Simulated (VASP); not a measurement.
# NiPt (P4/mmm) in VASP: a series of runs, part 2 of 2

VASP 6.6.1. The steps go on from the part before.

### 4 Single point, PBEsol, collinear spin, ferromagnetic start (strain along c alone, the other axes held: -3.0 %)

INCAR

```
PREC = Accurate
ENCUT = 520
EDIFF = 1E-6
ISMEAR = 0
SIGMA = 0.1
LREAL = F
LASPH = T
NELM = 150
ALGO = Fast
ISIF = 2
LWAVE = F
LCHARG = F
ISPIN = 2
MAGMOM = 0.77 0.36
LORBIT = 11
LMAXMIX = 4
GGA = PS
NBANDS = 21
```

KPOINTS

```
Automatic mesh
0
Gamma
  16 16 12
```

POSCAR

```
NiPt
1.0
    2.6801232850      0.0000000000      0.0000000000
    0.0000000000      2.6801232850      0.0000000000
    0.0000000000      0.0000000000      3.4679817801
Ni Pt
1 1
Direct
    0.5000000000      0.5000000000      0.5000000000
    0.0000000000      0.0000000000      0.0000000000
```

Launch:

```
$ cat potpaw_PBE.64/Ni/POTCAR potpaw_PBE.64/Pt/POTCAR > POTCAR
$ mpirun -np 1 vasp_std > vasp.out
```

Run time: 2.4 min. Hardware: 1 thread of Intel Xeon 6975P-C (Granite Rapids), shared host; peak memory 0.35 GiB.

Results (log left out):

```
Free energy                                           : -13.2649 eV
Pressure                                              : 7.2 GPa
Net moment                                            : 0.78 μB per cell
Site moments                                          : Ni +0.52; Pt +0.26 μB
Valence electrons inside the program's atomic spheres : Ni 9.34; Pt 9.49
```

Stress tensor (GPa, compression positive):
```
6.17 0.00 0.00
0.00 6.17 0.00
0.00 0.00 9.12
```

Levels at points of the mesh, in eV from the Fermi level:
Spin up:
| k point | band 7 | band 8 | band 9 | band 10 | band 11 | band 12 | band 13 | band 14 |
| --- | --- | --- | --- | --- | --- | --- | --- | --- |
| (0.00, 0.00, 0.00) | -1.77 | -0.97 | -0.12 | 0.07 | 0.07 | 3.35 | 11.70 | 11.70 |
| (0.50, 0.00, 0.00) | -2.59 | -1.81 | -1.62 | -1.56 | 0.41 | 2.35 | 11.51 | 12.02 |
| (0.50, 0.50, 0.00) | -0.06 | 0.11 | 0.11 | 0.77 | 1.41 | 1.41 | 8.18 | 10.34 |
| (0.00, 0.00, 0.50) | -2.22 | -1.81 | -1.81 | -1.60 | -1.19 | -0.77 | 15.93 | 16.69 |
| (0.50, 0.00, 0.50) | -0.63 | -0.54 | -0.46 | -0.27 | -0.07 | 0.09 | 5.45 | 7.62 |
| (0.50, 0.50, 0.50) | -1.35 | -1.34 | -0.58 | 0.78 | 7.41 | 7.41 | 7.43 | 8.74 |
Spin down:
| k point | band 7 | band 8 | band 9 | band 10 | band 11 | band 12 | band 13 | band 14 |
| --- | --- | --- | --- | --- | --- | --- | --- | --- |
| (0.00, 0.00, 0.00) | -1.37 | -0.62 | 0.26 | 0.58 | 0.58 | 3.38 | 11.75 | 11.75 |
| (0.50, 0.00, 0.00) | -2.19 | -1.35 | -1.26 | -0.96 | 0.77 | 2.52 | 11.60 | 12.20 |
| (0.50, 0.50, 0.00) | 0.35 | 0.69 | 0.69 | 0.98 | 1.42 | 1.42 | 8.38 | 10.50 |
| (0.00, 0.00, 0.50) | -2.08 | -1.26 | -1.16 | -1.16 | -0.59 | -0.59 | 16.02 | 16.73 |
| (0.50, 0.00, 0.50) | -0.54 | -0.45 | -0.20 | 0.29 | 0.30 | 0.54 | 5.72 | 7.79 |
| (0.50, 0.50, 0.50) | -1.18 | -0.96 | -0.12 | 0.99 | 7.57 | 7.60 | 7.60 | 8.93 |

Caveat: the cell differs from its parent crystal (strain along c alone, the other axes held: -3.0 %); the cell stands under pressure; the PAW data sets were made with another functional, which shifts forces and pressure a little; spin-orbit coupling is left out, which moves the levels of the heavy elements.

### 5 Single point, PBEsol, collinear spin, ferromagnetic start (strain along c alone, the other axes held: +1.0 %)

INCAR

```
PREC = Accurate ; ENCUT = 520
EDIFF = 1E-6 ; ISMEAR = 0
SIGMA = 0.1 ; LREAL = False
LASPH = True ; NELM = 150
ALGO = Fast ; ISIF = 2
LWAVE = False ; LCHARG = False
ISPIN = 2 ; MAGMOM = 0.77 0.36
LORBIT = 11 ; LMAXMIX = 4
GGA = PS ; NBANDS = 21
```

KPOINTS is that of step 4.

POSCAR: that of step 4 with these lines changed.

```diff
@@ -4,3 +4,3 @@
     0.0000000000      2.6801232850      0.0000000000
-    0.0000000000      0.0000000000      3.4679817801
+    0.0000000000      0.0000000000      3.6109913380
 Ni Pt
```

Launch:

```
$ cat potpaw_PBE.64/Ni/POTCAR potpaw_PBE.64/Pt/POTCAR > POTCAR
$ mpirun -np 1 vasp_std > vasp.out
```

Wall time 2.5 min (1 thread of Intel Xeon 6975P-C (Granite Rapids), shared host); peak memory 0.35 GiB.

The run converged. Its results:

```
Free energy                                           : -13.2839 eV
Pressure                                              : -2.9 GPa
Net moment                                            : 1.00 μB per cell
Site moments                                          : Ni +0.68; Pt +0.32 μB
Valence electrons inside the program's atomic spheres : Ni 9.24; Pt 9.41
```

Stress tensor (GPa, compression positive):
```
-2.51  0.00  0.00
 0.00 -2.51  0.00
 0.00  0.00 -3.56
```

Levels at points of the mesh, in eV from the Fermi level:
Spin up:
```tsv
k point	band 7	band 8	band 9	band 10	band 11	band 12	band 13	band 14	band 15	band 16
(0.00, 0.00, 0.00)	-1.59	-1.15	-0.17	-0.07	-0.07	2.69	10.58	12.01	12.01	18.02
(0.50, 0.00, 0.00)	-2.55	-1.80	-1.66	-1.43	0.38	2.46	10.80	11.19	13.74	14.00
(0.50, 0.50, 0.00)	-0.13	-0.13	-0.10	0.90	1.70	1.70	8.20	10.07	11.16	13.04
(0.00, 0.00, 0.50)	-2.05	-1.81	-1.81	-1.77	-1.20	-0.61	15.99	16.30	16.87	16.87
(0.50, 0.00, 0.50)	-0.69	-0.49	-0.46	-0.37	-0.09	-0.08	5.22	7.04	16.86	17.29
(0.50, 0.50, 0.50)	-1.44	-1.43	-0.66	0.91	7.20	7.20	7.37	8.69	9.10	9.10
```
Spin down:
| k point | band 6 | band 7 | band 8 | band 9 | band 10 | band 11 | band 12 | band 13 | band 14 | band 15 |
| --- | --- | --- | --- | --- | --- | --- | --- | --- | --- | --- |
| (0.00, 0.00, 0.00) | -1.77 | -1.06 | -0.67 | 0.27 | 0.58 | 0.58 | 2.72 | 10.76 | 12.06 | 12.06 |
| (0.50, 0.00, 0.00) | -2.08 | -2.08 | -1.17 | -1.10 | -0.79 | 0.88 | 2.65 | 10.92 | 11.42 | 13.83 |
| (0.50, 0.50, 0.00) | -0.01 | 0.41 | 0.61 | 0.61 | 1.15 | 1.71 | 1.71 | 8.43 | 10.27 | 11.24 |
| (0.00, 0.00, 0.50) | -1.80 | -1.80 | -1.29 | -0.97 | -0.97 | -0.45 | -0.39 | 16.10 | 16.36 | 16.98 |
| (0.50, 0.00, 0.50) | -1.66 | -0.46 | -0.36 | -0.09 | 0.23 | 0.40 | 0.47 | 5.55 | 7.27 | 16.86 |
| (0.50, 0.50, 0.50) | -2.22 | -1.22 | -0.92 | 0.00 | 1.16 | 7.42 | 7.42 | 7.55 | 8.92 | 9.20 |

Caveat: the cell differs from its parent crystal (strain along c alone, the other axes held: +1.0 %); the PAW data sets were made with another functional, which shifts forces and pressure a little; spin-orbit coupling is left out, which moves the levels of the heavy elements.

### 6 Summary

| cell | gap on the mesh (eV) | pressure (GPa) | moment (μB) |
| --- | --- | --- | --- |
| a = 2.680, b = 2.680, c = 3.504 Å, 2 atoms | none | 4.5 | 0.89 |
| a = 2.680, b = 2.680, c = 3.539 Å, 2 atoms | none | 2.2 | 0.95 |
| a = 2.680, b = 2.680, c = 3.468 Å, 2 atoms | none | 7.2 | 0.78 |
| a = 2.680, b = 2.680, c = 3.611 Å, 2 atoms | none | -2.9 | 1.00 |

Alike in all rows: task single point; level PBEsol; potentials or basis VASP PAW PBE potentials, release 64 (Ni, Pt); spin collinear, ferromagnetic start; k mesh 16 × 16 × 12; cutoff (eV) 520; smearing gaussian 0.1 eV.

Caveats: the PAW data sets were made with another functional, which shifts forces and pressure a little; spin-orbit coupling is left out, which moves the levels of the heavy elements; the cell stands under pressure (at least some runs).

Total energies depend on the potentials used, so only differences within one code and one set of settings carry meaning.
